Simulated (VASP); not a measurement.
# NbRh (Pmma) in VASP: notebook

NbRh is run at these levels: PBEsol; tasks: single point.

All numbers are computed with VASP 6.6.1; they aren't measurements. Logs are shortened: lines on timing, memory, paths and dates and some standing lists are left out, and cuts for length are marked.

### 1 The cell of the first run

The structure is orthorhombic, space group Pmma (No. 51). Conventional cell: a = 4.510 Å, b = 2.813 Å, c = 4.808 Å, α = 90.00°, β = 90.00°, γ = 90.00°. Nb (site symmetry mm2) has 8 Rh at 2.74 to 2.83 Å and 4 Nb at 2.81 to 2.85 Å within 3.6 Å. Rh (site symmetry mm2) has 8 Nb at 2.74 to 2.83 Å and 4 Rh at 2.80 to 2.81 Å within 3.6 Å.

### 2 Single point, PBEsol

File INCAR:

```
SYSTEM = NbRh
  PREC = Accurate
  ENCUT = 520
  EDIFF = 1E-6
  ISMEAR = -1
  SIGMA = 0.1
  LREAL = .FALSE.
  LASPH = .TRUE.
  NELM = 80
  ALGO = Normal
  ISIF = 2
  LWAVE = .FALSE.
  LCHARG = .FALSE.
  GGA = PS
  NBANDS = 36
```

File KPOINTS:

```
Automatic mesh
0
G
  6 9 6
  0 0 0
```

File POSCAR:

```
NbRh
1.0
    4.5100000000      0.0000000000      0.0000000000
    0.0000000000      2.8130000000      0.0000000000
    0.0000000000      0.0000000000      4.8080000000
Nb Rh
2 2
Direct
    0.2500000000      0.0000000000      0.1820000000
    0.7500000000      0.0000000000      0.8180000000
    0.2500000000      0.5000000000      0.6720000000
    0.7500000000      0.5000000000      0.3280000000
```

Potentials or basis: VASP PAW PBE potentials, release 64 (Nb_sv, Rh_pv).

On the command line:

```
$ cat potpaw_PBE.64/Nb_sv/POTCAR potpaw_PBE.64/Rh_pv/POTCAR > POTCAR
$ mpirun -np 1 vasp_std > vasp.out
```

OUTCAR:

```text
SYSTEM = NbRh
   PREC = Accurate
   ENCUT = 520
   EDIFF = 1E-6
   ISMEAR = -1
   LREAL = .FALSE.
   LASPH = .TRUE.
   NELM = 80
   ISIF = 2
   GGA = PS

 ion  position               nearest neighbor table
   1  0.250  0.000  0.182-   3 2.74   3 2.74   4 2.75   4 2.75   4 2.75   4 2.75   3 2.83   3 2.83
                             2 2.85   2 2.85
   2  0.750  0.000  0.818-   4 2.74   4 2.74   3 2.75   3 2.75   3 2.75   3 2.75   4 2.83   4 2.83
                             1 2.85   1 2.85
   3  0.250  0.500  0.672-   1 2.74   1 2.74   2 2.75   2 2.75   2 2.75   2 2.75   4 2.80   4 2.80
                             1 2.83   1 2.83
   4  0.750  0.500  0.328-   2 2.74   2 2.74   1 2.75   1 2.75   1 2.75   1 2.75   3 2.80   3 2.80
                             2 2.83   2 2.83

  LATTYP: Found a simple orthorhombic cell.
 ALAT       =     2.8130000000
 B/A-ratio  =     1.6032705297
 C/A-ratio  =     1.7092072520

  Lattice vectors:

 A1 = (   0.0000000000,  -2.8130000000,   0.0000000000)
 A2 = (   4.5100000000,   0.0000000000,   0.0000000000)
 A3 = (   0.0000000000,   0.0000000000,   4.8080000000)

Analysis of symmetry for initial positions (statically):
=====================================================================
 Subroutine PRICEL returns:
 Original cell was already a primitive cell.

 Routine SETGRP: Setting up the symmetry group for a
 simple orthorhombic supercell.

 Subroutine GETGRP returns: Found  8 space group operations
 (whereof  4 operations were pure point group operations)
 out of a pool of  8 trial point group operations.

The static configuration has the point symmetry C_2h.
 The point group associated with its full space group is D_2h.

Analysis of symmetry for dynamics (positions and initial velocities):
=====================================================================
 Subroutine PRICEL returns:
 Original cell was already a primitive cell.

 Routine SETGRP: Setting up the symmetry group for a
 simple orthorhombic supercell.

 Subroutine GETGRP returns: Found  8 space group operations
 (whereof  4 operations were pure point group operations)
 out of a pool of  8 trial point group operations.

The dynamic configuration has the point symmetry C_2h.
 The point group associated with its full space group is D_2h.

 Subroutine INISYM returns: Found  8 space group operations
 (whereof  4 operations are pure point group operations),
 and found     1 'primitive' translations

----------------------------------------------------------------------------------------

                                     Primitive cell

  volume of cell :      60.9973

  direct lattice vectors                    reciprocal lattice vectors
     4.510000000  0.000000000  0.000000000     0.221729490  0.000000000  0.000000000
     0.000000000  2.813000000  0.000000000     0.000000000  0.355492357  0.000000000
     0.000000000  0.000000000  4.808000000     0.000000000  0.000000000  0.207986689

  length of vectors
     4.510000000  2.813000000  4.808000000     0.221729490  0.355492357  0.207986689

  position of ions in fractional coordinates (direct lattice)
     0.250000000  0.000000000  0.182000000
     0.750000000  0.000000000  0.818000000
     0.250000000  0.500000000  0.672000000
     0.750000000  0.500000000  0.328000000

  ion indices of the primitive-cell ions
   primitive index   ion index
                 1           1
                 2           2
                 3           3
                 4           4

----------------------------------------------------------------------------------------

 KPOINTS: Automatic mesh

Automatic generation of k-mesh.
 Grid dimensions read from file:
 generate k-points for:    6    9    6

 Generating k-lattice:

  Cartesian coordinates                     Fractional coordinates (reciprocal lattice)
     0.036954915  0.000000000  0.000000000     0.166666667  0.000000000  0.000000000
     0.000000000  0.039499151  0.000000000     0.000000000  0.111111111  0.000000000
     0.000000000  0.000000000  0.034664448     0.000000000  0.000000000  0.166666667

  Length of vectors
     0.036954915  0.039499151  0.034664448

  Shift w.r.t. Gamma in fractional coordinates (k-lattice)
     0.000000000  0.000000000  0.000000000

 Subroutine IBZKPT returns following result:
 ===========================================

 Found     80 irreducible k-points:

 Following reciprocal coordinates:
            Coordinates               Weight
  0.000000  0.000000  0.000000      1.000000
  0.166667  0.000000  0.000000      2.000000
  0.333333  0.000000  0.000000      2.000000
  0.500000  0.000000  0.000000      1.000000
  0.000000  0.111111  0.000000      2.000000
  0.166667  0.111111  0.000000      4.000000
[... 16 lines left out ...]
  0.333333  0.000000  0.166667      4.000000
  0.500000  0.000000  0.166667      2.000000
 [... further k-points ...]
   k-points           NKPTS =     80   k-points in BZ     NKDIM =     80   number of bands    NBANDS=     36
   number of dos      NEDOS =    301   number of ions     NIONS =      4
   total plane-waves  NPLWV =  31104
   dimension x,y,z NGX =    36 NGY =   24 NGZ =   36
   dimension x,y,z NGXF=    72 NGYF=   48 NGZF=   72
   ions per type =               2   2
   NGX,Y,Z   is equivalent  to a cutoff of  13.27, 14.18, 12.45 a.u.
   NGXF,Y,Z  is equivalent  to a cutoff of  26.54, 28.37, 24.90 a.u.
 SYSTEM =  NbRh
   PREC   = accura    normal or accurate (medium, high low for compatibility)
   ISTART =      0    job   : 0-new  1-cont  2-samecut
   ICHARG =      2    charge: 1-file 2-atom 10-const
   ISPIN  =      1    spin polarized calculation?
   LNONCOLLINEAR =      F non collinear calculations
   LSORBIT =      F    spin-orbit coupling
   LASPH  =      T    aspherical Exc in radial PAW
   ENCUT  =  520.0 eV  38.22 Ry    6.18 a.u.   8.39  5.23  8.94*2*pi/ulx,y,z
   NELM   =     80;   NELMIN=  2; NELMDL= -5     # of ELM steps
   EDIFF  = 0.1E-05   stopping-criterion for ELM
   LREAL  =      F    real-space projection
   EDIFFG = 0.1E-04   stopping-criterion for IOM
   NSW    =      0    number of steps for IOM
   IBRION =     -1    ionic relax: 0-MD 1-quasi-New 2-CG
   NFREE  =      0    steps in history (QN), initial steepest desc. (CG)
   ISIF   =      2    stress and relaxation
   ISYM   =      2    0-nonsym 1-usesym 2-fastsym
   POTIM  = 0.5000    time-step for ionic-motion
   TEBEG  =    0.0;   TEEND  =   0.0 temperature during run
   PSTRESS=    0.0 pullay stress
   NELECT =      56.0000    total number of electrons
   NUPDOWN=      -1.0000    fix difference up-down
   EMIN   =  10.00;   EMAX   =-10.00  energy-range for DOS
   EFERMI =   0.00;   METHOD = LEGACY
   ISMEAR =    -1;   SIGMA  =   0.10  broadening in eV -4-tet -1-fermi 0-gaus
   EFERMI_NEDOS =   21; number of points for ismear=-14 and -15
   IALGO  =     38    algorithm
   IMIX   =      4    mixing-type and parameters
     AMIX     =   0.40;   BMIX     =  1.00
     AMIX_MAG =   1.60;   BMIX_MAG =  1.00
  volume/ion in A,a.u.               =      15.25       102.91
  Fermi-wavevector in a.u.,A,eV,Ry     =   1.591111  3.006765 34.444993  2.531636
  Thomas-Fermi vector in A             =   2.689702
   LORBIT       =      0    0 simple, 1 ext, 2 COOP (PROOUT), +10 PAW based schemes
   GGA     = PS    functional components
   LHFCALC =     F    Hartree Fock is set to
   AEXX    =    0.0000 exact exchange contribution
   IVDW    =     0    specifies the selected vdW correction
   LEPSILON=     F    determine dielectric tensor
   LRPA    =     F    only Hartree local field effects (RPA)
 non-spin polarized calculation
  energy-cutoff  :      520.00
  volume of cell :       61.00
 maximum number of plane-waves:      1666
 NGX is ok and might be reduce to    36
   NGX = 17   NGY = 11   NGZ = 17

 number of electron      55.9999996 magnetization

 Free energy of the ion-electron system (eV)
  ---------------------------------------------------
  ext. energy  EPLUGINS =         0.00000000
  ---------------------------------------------------
  free energy    TOTEN  =       -39.78344851 eV

  energy without entropy =      -39.64092497  energy(sigma->0) =      -39.71218674

 E-fermi :  12.1331     XC(G=0): -13.5532

 val. band max:       12.1192694506   @ k =   0.1667   0.1111   0.3333
 cond. band min:      12.1353034961   @ k =   0.0000   0.1111   0.0000
 fundamental gap:      0.0160340455
 Fermi energy:        12.1330939085

 k-point     1 :       0.0000    0.0000    0.0000
  band No.  band energies     occupation
      1     -42.5930      2.00000
      2     -42.4805      2.00000
      3     -34.3302      2.00000
      4     -34.2933      2.00000
      5     -34.2111      2.00000
      6     -34.1594      2.00000
[... 28 lines left out ...]
     35      16.3304      0.00000
     36      16.4689      0.00000

 k-point     2 :       0.1667    0.0000    0.0000
  band No.  band energies     occupation
      1     -42.5861      2.00000
      2     -42.4887      2.00000
      3     -34.3267      2.00000
      4     -34.2985      2.00000
      5     -34.2066      2.00000
      6     -34.1582      2.00000
[... 28 lines left out ...]
     35      16.0296      0.00000
     36      16.4100      0.00000

 k-point     3 :       0.3333    0.0000    0.0000
  band No.  band energies     occupation
      1     -42.5668      2.00000
      2     -42.5106      2.00000
      3     -34.3207      2.00000
      4     -34.3082      2.00000
      5     -34.1923      2.00000
      6     -34.1605      2.00000
[... 28 lines left out ...]
     35      16.0117      0.00000
     36      16.1270      0.00000
[... 742 lines left out ...]
 k-point    23 :       0.3333    0.0000    0.1667
  band No.  band energies     occupation
      1     -42.5673      2.00000
      2     -42.5113      2.00000
      3     -34.3193      2.00000
      4     -34.3059      2.00000
      5     -34.1913      2.00000
      6     -34.1607      2.00000
[... 28 lines left out ...]
     35      15.8636      0.00000
     36      15.9082      0.00000

 k-point    24 :       0.5000    0.0000    0.1667
  band No.  band energies     occupation
      1     -42.5400      2.00000
      2     -42.5400      2.00000
      3     -34.3135      2.00000
      4     -34.3135      2.00000
      5     -34.1730      2.00000
      6     -34.1730      2.00000
[... 28 lines left out ...]
     35      16.0915      0.00000
     36      16.0925      0.00000

 [... further k-points ...]

------------------------ aborting loop because EDIFF is reached ----------------------------------------

  FORCE on cell =-STRESS in cart. coord.  units (eV):
  Direction    XX          YY          ZZ          XY          YZ          ZX
  --------------------------------------------------------------------------------------
  -------------------------------------------------------------------------------------
  Total        0.4844295     -0.7029113      2.0193226      0.0000000      0.0000000      0.0000000
  in kB       12.7241981    -18.4629189     53.0402497      0.0000000      0.0000000      0.0000000
  external PRESSURE =      15.7671763 kB  Pullay stress =       0.0000000 kB

 VOLUME and BASIS-vectors are now :
 -----------------------------------------------------------------------------
  energy-cutoff  :      520.00
  volume of cell :       61.00
      direct lattice vectors                 reciprocal lattice vectors
     4.510000000  0.000000000  0.000000000     0.221729490  0.000000000  0.000000000
     0.000000000  2.813000000  0.000000000     0.000000000  0.355492357  0.000000000
     0.000000000  0.000000000  4.808000000     0.000000000  0.000000000  0.207986689

 POSITION                                       TOTAL-FORCE (eV/Angst)
 -----------------------------------------------------------------------------------
      1.12750      0.00000      0.87506        -0.000000      0.000000      0.389564
      3.38250      0.00000      3.93294        -0.000000      0.000000     -0.389564
      1.12750      1.40650      3.23098         0.000000     -0.000000      0.658356
      3.38250      1.40650      1.57702         0.000000      0.000000     -0.658356
 -----------------------------------------------------------------------------------
    total drift:                                0.000000     -0.000000     -0.000000

  FREE ENERGIE OF THE ION-ELECTRON SYSTEM (eV)
  ---------------------------------------------------
  free  energy   TOTEN  =       -39.7834485148 eV

  energy  without entropy=      -39.6409249659  energy(sigma->0) =      -39.71218674
```

Run time: 5.6 min. Hardware: 1 thread of AMD EPYC 7R13, shared host; peak memory 0.24 GiB.

Results:

| Property | Result |
| --- | --- |
| Free energy | -39.7834 eV |
| Pressure | 1.6 GPa |
| Largest force | 0.658 eV/Å |
| Band gap on the k mesh | zero (bands 28 and 29 overlap by 2.38 eV) |

Forces in eV/Å, atoms in the order of the input:
```
Nb   0.000  0.000  0.390
Nb   0.000  0.000 -0.390
Rh   0.000  0.000  0.658
Rh   0.000  0.000 -0.658
```

Levels at points of the mesh, in eV from the Fermi level:
| k point | band 26 | band 27 | band 28 | band 29 | band 30 | band 31 |
| --- | --- | --- | --- | --- | --- | --- |
| (0.00, 0.00, 0.00) | -1.25 | -0.61 | -0.13 | -0.12 | 0.29 | 1.46 |
| (0.50, 0.00, 0.00) | -1.14 | -1.13 | -1.13 | 1.09 | 1.09 | 1.74 |
| (0.00, 0.00, 0.50) | -1.52 | -1.15 | -1.02 | -0.62 | -0.32 | 0.15 |
| (0.50, 0.00, 0.50) | -1.52 | -1.03 | -1.03 | -0.91 | -0.91 | 1.76 |

Caveat: the stress differs along the axes, from -2 to 5 GPa; the PAW data sets were made with another functional, which shifts forces and pressure a little.

### 3 Single point, PBEsol

File INCAR:

```
PREC = Accurate ; ENCUT = 520
EDIFF = 1E-6 ; ISMEAR = -1
SIGMA = 0.1 ; LREAL = False
LASPH = True ; NELM = 80
ALGO = Normal ; ISIF = 2
LWAVE = False ; LCHARG = False
GGA = PS ; NBANDS = 36
```

File KPOINTS:

```
Automatic mesh
0
Gamma
  6 9 6
```

POSCAR is that of step 2.

Potentials or basis: VASP PAW PBE potentials, release 64 (Nb_sv, Rh_pv).

On the command line:

```
$ cat potpaw_PBE.64/Nb_sv/POTCAR potpaw_PBE.64/Rh_pv/POTCAR > POTCAR
$ mpirun -np 1 vasp_std > vasp.out
```

Run time: 5.9 min. Hardware: 1 thread of AMD EPYC 7R13, shared host; peak memory 0.25 GiB.

Results (log left out):

```
Free energy            : -39.7834 eV
Pressure               : 1.6 GPa
Largest force          : 0.658 eV/Å
Band gap on the k mesh : zero (bands 28 and 29 overlap by 2.38 eV)
```

Forces on the atoms (eV/Å):
```
Nb   0.000  0.000  0.390
Nb   0.000  0.000 -0.390
Rh   0.000  0.000  0.658
Rh   0.000  0.000 -0.658
```

Stress tensor (GPa, compression positive):
```
 1.27  0.00  0.00
 0.00 -1.85  0.00
 0.00  0.00  5.30
```

Levels at points of the mesh, in eV from the Fermi level:
```csv
k point,band 24,band 25,band 26,band 27,band 28,band 29,band 30,band 31,band 32,band 33
"(0.00, 0.00, 0.00)",-1.62,-1.56,-1.25,-0.61,-0.13,-0.12,0.29,1.46,3.05,3.42
"(0.50, 0.00, 0.00)",-2.19,-1.14,-1.14,-1.13,-1.13,1.09,1.09,1.74,1.74,2.81
"(0.00, 0.00, 0.50)",-1.59,-1.54,-1.52,-1.15,-1.02,-0.62,-0.32,0.15,1.68,2.32
"(0.50, 0.00, 0.50)",-1.77,-1.52,-1.52,-1.03,-1.03,-0.91,-0.91,1.76,1.76,1.98
```

Caveat: the stress differs along the axes, from -2 to 5 GPa; the PAW data sets were made with another functional, which shifts forces and pressure a little.
